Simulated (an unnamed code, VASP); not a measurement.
ZrBrN: VASP beside the unnamed code

```
Br Zr N
1.0
     3.63482    0.00000    0.00000
    -1.81741    3.14785    0.00000
     0.00000    0.00000   39.10509
Br Zr N
2 2 2
Direct
  0.00000 0.00000 0.41602
  0.00000 0.00000 0.58398
  0.66667 0.33333 0.46677
  0.33333 0.66667 0.53323
  0.33333 0.66667 0.47783
  0.66667 0.33333 0.52217
```

Alike in both runs: functional PBE; dispersion D3(BJ); k mesh 9 × 9 × 1; occupations gaussian, width 0.02 eV; no spin polarisation.

The unnamed code relaxed the structure, and its values are those at the end. VASP's run is a single point on that final structure, the one shown.

|  | VASP | unnamed code |
| --- | --- | --- |
| version | VASP 6.6.1 | unnamed code |
| potentials or method | VASP PAW PBE potentials, release 64 (Br, Zr_sv, N) | scalar-relativistic, plane waves, PAW |
| plane-wave cutoff (eV) | 520 | 420 |
| valence electrons in the cell | 48 | 48 |

```tsv
	VASP	unnamed code	unnamed code less VASP
gap on the k mesh at the Fermi level (eV)	1.69	1.69	0.000
least direct gap on the mesh (eV)	2.05	2.05	+0.001
rms of the force components (eV/Å)	0.009	0.000	-0.0081
```
